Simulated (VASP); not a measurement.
# GeRh (P2_13) in VASP: single point with PBEsol

Aim: the single point of GeRh with PBEsol.

Program: VASP 6.6.1. These are calculated values, not measurements. Logs are shortened: lines on timing, memory, paths and dates and some standing lists are left out, and cuts for length are marked.

## Step 1: The structure

Symmetry: P2_13, No. 198, cubic system. Conventional cell: a = 4.859 Å, b = 4.859 Å, c = 4.859 Å, α = 90.00°, β = 90.00°, γ = 90.00°. Ge (site symmetry 3) is surrounded by 4 Rh at 2.39 to 2.44 Å. Rh (site symmetry 3) is surrounded by 4 Ge at 2.39 to 2.44 Å.

The cell is a database's computed one.

## Step 2: Single point, PBEsol

INCAR reads:

```
SYSTEM = GeRh
PREC = Accurate ; ENCUT = 520
EDIFF = 1E-6 ; ISMEAR = 0
SIGMA = 0.1 ; LREAL = .FALSE.
LASPH = .TRUE. ; NELM = 80
ALGO = Normal ; ISIF = 2
LWAVE = .FALSE. ; LCHARG = .FALSE.
GGA = PS ; NBANDS = 68
```

KPOINTS reads:

```
Automatic mesh
0
G
  4 4 4
  0 0 0
```

POSCAR reads:

```
GeRh
1.0
    4.8595000000      0.0000000000      0.0000000000
    0.0000000000      4.8595000000      0.0000000000
    0.0000000000      0.0000000000      4.8595000000
Ge Rh
4 4
Direct
    0.1662818700      0.3337181300      0.6662818700
    0.3337181300      0.6662818700      0.1662818700
    0.6662818700      0.1662818700      0.3337181300
    0.8337181300      0.8337181300      0.8337181300
    0.8822094400      0.6177905600      0.3822094400
    0.6177905600      0.3822094400      0.8822094400
    0.3822094400      0.8822094400      0.6177905600
    0.1177905600      0.1177905600      0.1177905600
```

Potentials or basis: VASP PAW PBE potentials, release 64 (Ge_d, Rh_pv).

Launch:

```sh
$ cat potpaw_PBE.64/Ge_d/POTCAR potpaw_PBE.64/Rh_pv/POTCAR > POTCAR
$ mpirun -np 1 vasp_std > vasp.out
```

OUTCAR:

```text
SYSTEM = GeRh
   PREC = Accurate
   ENCUT = 520
   EDIFF = 1E-6
   ISMEAR = 0
   LREAL = .FALSE.
   LASPH = .TRUE.
   NELM = 80
   ISIF = 2
   GGA = PS

 ion  position               nearest neighbor table
   1  0.166  0.334  0.666-   5 2.39   6 2.44   7 2.44   8 2.44   7 2.87   8 2.87   6 2.87
   2  0.334  0.666  0.166-   6 2.39   5 2.44   7 2.44   8 2.44   5 2.87   7 2.87   8 2.87
   3  0.666  0.166  0.334-   7 2.39   6 2.44   5 2.44   8 2.44   6 2.87   5 2.87   8 2.87
   4  0.834  0.834  0.834-   8 2.39   6 2.44   7 2.44   5 2.44   6 2.87   5 2.87   7 2.87
   5  0.882  0.618  0.382-   1 2.39   2 2.44   3 2.44   4 2.44   3 2.87   4 2.87   2 2.87   8 2.98
                             6 2.98   6 2.98   8 2.98   7 2.98   7 2.98
   6  0.618  0.382  0.882-   2 2.39   1 2.44   3 2.44   4 2.44   1 2.87   3 2.87   4 2.87   8 2.98
                             5 2.98   5 2.98   7 2.98   7 2.98   8 2.98
   7  0.382  0.882  0.618-   3 2.39   2 2.44   1 2.44   4 2.44   2 2.87   1 2.87   4 2.87   8 2.98
                             8 2.98   5 2.98   6 2.98   6 2.98   5 2.98
   8  0.118  0.118  0.118-   4 2.39   2 2.44   3 2.44   1 2.44   2 2.87   1 2.87   3 2.87   5 2.98
                             6 2.98   7 2.98   7 2.98   5 2.98   6 2.98

  LATTYP: Found a simple cubic cell.
 ALAT       =     4.8595000000

  Lattice vectors:

 A1 = (   4.8595000000,   0.0000000000,   0.0000000000)
 A2 = (   0.0000000000,   4.8595000000,   0.0000000000)
 A3 = (   0.0000000000,   0.0000000000,   4.8595000000)

Analysis of symmetry for initial positions (statically):
=====================================================================
 Subroutine PRICEL returns:
 Original cell was already a primitive cell.

 Routine SETGRP: Setting up the symmetry group for a
 simple cubic supercell.

 Subroutine GETGRP returns: Found 12 space group operations
 (whereof  3 operations were pure point group operations)
 out of a pool of 48 trial point group operations.

The static configuration has the point symmetry C_3 .
 The point group associated with its full space group is T   .

Analysis of symmetry for dynamics (positions and initial velocities):
=====================================================================
 Subroutine PRICEL returns:
 Original cell was already a primitive cell.

 Routine SETGRP: Setting up the symmetry group for a
 simple cubic supercell.

 Subroutine GETGRP returns: Found 12 space group operations
 (whereof  3 operations were pure point group operations)
 out of a pool of 48 trial point group operations.

The dynamic configuration has the point symmetry C_3 .
 The point group associated with its full space group is T   .

 Subroutine INISYM returns: Found 12 space group operations
 (whereof  3 operations are pure point group operations),
 and found     1 'primitive' translations

----------------------------------------------------------------------------------------

                                     Primitive cell

  volume of cell :     114.7558

  direct lattice vectors                    reciprocal lattice vectors
     4.859500000  0.000000000  0.000000000     0.205782488  0.000000000  0.000000000
     0.000000000  4.859500000  0.000000000     0.000000000  0.205782488  0.000000000
     0.000000000  0.000000000  4.859500000     0.000000000  0.000000000  0.205782488

  length of vectors
     4.859500000  4.859500000  4.859500000     0.205782488  0.205782488  0.205782488

  position of ions in fractional coordinates (direct lattice)
     0.166281870  0.333718130  0.666281870
     0.333718130  0.666281870  0.166281870
     0.666281870  0.166281870  0.333718130
     0.833718130  0.833718130  0.833718130
     0.882209440  0.617790560  0.382209440
     0.617790560  0.382209440  0.882209440
     0.382209440  0.882209440  0.617790560
     0.117790560  0.117790560  0.117790560

  ion indices of the primitive-cell ions
   primitive index   ion index
                 1           1
                 2           2
                 3           3
                 4           4
                 5           5
                 6           6
                 7           7
                 8           8

----------------------------------------------------------------------------------------

 KPOINTS: Automatic mesh

Automatic generation of k-mesh.
 Grid dimensions read from file:
 generate k-points for:    4    4    4

 Generating k-lattice:

  Cartesian coordinates                     Fractional coordinates (reciprocal lattice)
     0.051445622  0.000000000  0.000000000     0.250000000  0.000000000  0.000000000
     0.000000000  0.051445622  0.000000000     0.000000000  0.250000000  0.000000000
     0.000000000  0.000000000  0.051445622     0.000000000  0.000000000  0.250000000

  Length of vectors
     0.051445622  0.051445622  0.051445622

  Shift w.r.t. Gamma in fractional coordinates (k-lattice)
     0.000000000  0.000000000  0.000000000

 Subroutine IBZKPT returns following result:
 ===========================================

 Found     11 irreducible k-points:

 Following reciprocal coordinates:
            Coordinates               Weight
  0.000000  0.000000  0.000000      1.000000
  0.250000  0.000000  0.000000      6.000000
  0.500000  0.000000  0.000000      3.000000
  0.250000  0.250000  0.000000     12.000000
  0.500000  0.250000  0.000000      6.000000
 -0.250000  0.500000  0.000000      6.000000
  0.500000  0.500000  0.000000      3.000000
  0.250000  0.250000  0.250000      8.000000
  0.500000  0.250000  0.250000     12.000000
  0.500000  0.500000  0.250000      6.000000
  0.500000  0.500000  0.500000      1.000000
   k-points           NKPTS =     11   k-points in BZ     NKDIM =     11   number of bands    NBANDS=     68
   number of dos      NEDOS =    301   number of ions     NIONS =      8
   total plane-waves  NPLWV =  46656
   dimension x,y,z NGX =    36 NGY =   36 NGZ =   36
   dimension x,y,z NGXF=    72 NGYF=   72 NGZF=   72
   ions per type =               4   4
   NGX,Y,Z   is equivalent  to a cutoff of  12.32, 12.32, 12.32 a.u.
   NGXF,Y,Z  is equivalent  to a cutoff of  24.63, 24.63, 24.63 a.u.
 SYSTEM =  GeRh
   PREC   = accura    normal or accurate (medium, high low for compatibility)
   ISTART =      0    job   : 0-new  1-cont  2-samecut
   ICHARG =      2    charge: 1-file 2-atom 10-const
   ISPIN  =      1    spin polarized calculation?
   LNONCOLLINEAR =      F non collinear calculations
   LSORBIT =      F    spin-orbit coupling
   LASPH  =      T    aspherical Exc in radial PAW
   ENCUT  =  520.0 eV  38.22 Ry    6.18 a.u.   9.04  9.04  9.04*2*pi/ulx,y,z
   NELM   =     80;   NELMIN=  2; NELMDL= -5     # of ELM steps
   EDIFF  = 0.1E-05   stopping-criterion for ELM
   LREAL  =      F    real-space projection
   EDIFFG = 0.1E-04   stopping-criterion for IOM
   NSW    =      0    number of steps for IOM
   IBRION =     -1    ionic relax: 0-MD 1-quasi-New 2-CG
   NFREE  =      0    steps in history (QN), initial steepest desc. (CG)
   ISIF   =      2    stress and relaxation
   ISYM   =      2    0-nonsym 1-usesym 2-fastsym
   POTIM  = 0.5000    time-step for ionic-motion
   TEBEG  =    0.0;   TEEND  =   0.0 temperature during run
   PSTRESS=    0.0 pullay stress
   NELECT =     116.0000    total number of electrons
   NUPDOWN=      -1.0000    fix difference up-down
   EMIN   =  10.00;   EMAX   =-10.00  energy-range for DOS
   EFERMI =   0.00;   METHOD = LEGACY
   ISMEAR =     0;   SIGMA  =   0.10  broadening in eV -4-tet -1-fermi 0-gaus
   EFERMI_NEDOS =   21; number of points for ismear=-14 and -15
   IALGO  =     38    algorithm
   IMIX   =      4    mixing-type and parameters
     AMIX     =   0.40;   BMIX     =  1.00
     AMIX_MAG =   1.60;   BMIX_MAG =  1.00
  volume/ion in A,a.u.               =      14.34        96.80
  Fermi-wavevector in a.u.,A,eV,Ry     =   1.642994  3.104808 36.727953  2.699428
  Thomas-Fermi vector in A             =   2.733203
   LORBIT       =      0    0 simple, 1 ext, 2 COOP (PROOUT), +10 PAW based schemes
   GGA     = PS    functional components
   LHFCALC =     F    Hartree Fock is set to
   AEXX    =    0.0000 exact exchange contribution
   IVDW    =     0    specifies the selected vdW correction
   LEPSILON=     F    determine dielectric tensor
   LRPA    =     F    only Hartree local field effects (RPA)
 non-spin polarized calculation
 Gauss-broadening in eV      SIGMA  =   0.10
  energy-cutoff  :      520.00
  volume of cell :      114.76
 maximum number of plane-waves:      3136
   NGX = 19   NGY = 19   NGZ = 19

 number of electron     115.9999842 magnetization

 Free energy of the ion-electron system (eV)
  ---------------------------------------------------
  ext. energy  EPLUGINS =         0.00000000
  ---------------------------------------------------
  free energy    TOTEN  =       -56.68622207 eV

  energy without entropy =      -56.67681288  energy(sigma->0) =      -56.68151747

 E-fermi :  10.5987     XC(G=0): -13.3380

 val. band max:       10.2932516916   @ k =   0.2500   0.2500   0.2500
 cond. band min:      10.6389115477   @ k =   0.5000   0.5000   0.0000
 fundamental gap:      0.3456598561
 Fermi energy:        10.5987060020

 k-point     1 :       0.0000    0.0000    0.0000
  band No.  band energies     occupation
      1     -36.0089      2.00000
      2     -36.0089      2.00000
      3     -36.0089      2.00000
      4     -35.9991      2.00000
      5     -35.9991      2.00000
      6     -35.9991      2.00000
[... 60 lines left out ...]
     67      14.8849      0.00000
     68      15.3785      0.00000

 k-point     2 :       0.2500    0.0000    0.0000
  band No.  band energies     occupation
      1     -36.0241      2.00000
      2     -36.0206      2.00000
      3     -36.0150      2.00000
      4     -36.0092      2.00000
      5     -35.9802      2.00000
      6     -35.9660      2.00000
[... 628 lines left out ...]
     67      16.1448      0.00000
     68      16.1448      0.00000

 k-point    11 :       0.5000    0.5000    0.5000
  band No.  band energies     occupation
      1     -36.0253      2.00000
      2     -36.0253      2.00000
      3     -36.0253      2.00000
      4     -36.0253      2.00000
      5     -35.9456      2.00000
      6     -35.9456      2.00000
[... 60 lines left out ...]
     67      15.5297      0.00000
     68      15.5297      0.00000

------------------------ aborting loop because EDIFF is reached ----------------------------------------

  FORCE on cell =-STRESS in cart. coord.  units (eV):
  Direction    XX          YY          ZZ          XY          YZ          ZX
  --------------------------------------------------------------------------------------
  -------------------------------------------------------------------------------------
  Total        2.3982728      2.3982728      2.3982728     -0.0000000     -0.0000000      0.0000000
  in kB       33.4837746     33.4837746     33.4837746     -0.0000000     -0.0000000      0.0000000
  external PRESSURE =      33.4837746 kB  Pullay stress =       0.0000000 kB

 VOLUME and BASIS-vectors are now :
 -----------------------------------------------------------------------------
  energy-cutoff  :      520.00
  volume of cell :      114.76
      direct lattice vectors                 reciprocal lattice vectors
     4.859500000  0.000000000  0.000000000     0.205782488  0.000000000  0.000000000
     0.000000000  4.859500000  0.000000000     0.000000000  0.205782488  0.000000000
     0.000000000  0.000000000  4.859500000     0.000000000  0.000000000  0.205782488

 POSITION                                       TOTAL-FORCE (eV/Angst)
 -----------------------------------------------------------------------------------
      0.80805      1.62170      3.23780        -0.100821      0.100821     -0.100821
      1.62170      3.23780      0.80805         0.100821     -0.100821     -0.100821
      3.23780      0.80805      1.62170        -0.100821     -0.100821      0.100821
      4.05145      4.05145      4.05145         0.100821      0.100821      0.100821
      4.28710      3.00215      1.85735        -0.196627      0.196627     -0.196627
      3.00215      1.85735      4.28710         0.196627     -0.196627     -0.196627
      1.85735      4.28710      3.00215        -0.196627     -0.196627      0.196627
      0.57240      0.57240      0.57240         0.196627      0.196627      0.196627
 -----------------------------------------------------------------------------------
    total drift:                                0.000003      0.000000      0.000000

  FREE ENERGIE OF THE ION-ELECTRON SYSTEM (eV)
  ---------------------------------------------------
  free  energy   TOTEN  =       -56.6862220712 eV

  energy  without entropy=      -56.6768128751  energy(sigma->0) =      -56.68151747
```

It took 59 s on 1 thread of AMD EPYC 9R45 (Zen 5), shared host; peak memory 0.2 GiB.

Results:

```
Free energy            : -56.6862 eV
Pressure               : 3.3 GPa
Largest force          : 0.341 eV/Å
Band gap on the k mesh : none (metal or under the smearing width)
```

Forces in eV/Å, atoms in the order of the input:
```
Ge  -0.101  0.101 -0.101
Ge   0.101 -0.101 -0.101
Ge  -0.101 -0.101  0.101
Ge   0.101  0.101  0.101
Rh  -0.197  0.197 -0.197
Rh   0.197 -0.197 -0.197
Rh  -0.197 -0.197  0.197
Rh   0.197  0.197  0.197
```

Caveat: the PAW data sets were made with another functional, which shifts forces and pressure a little.
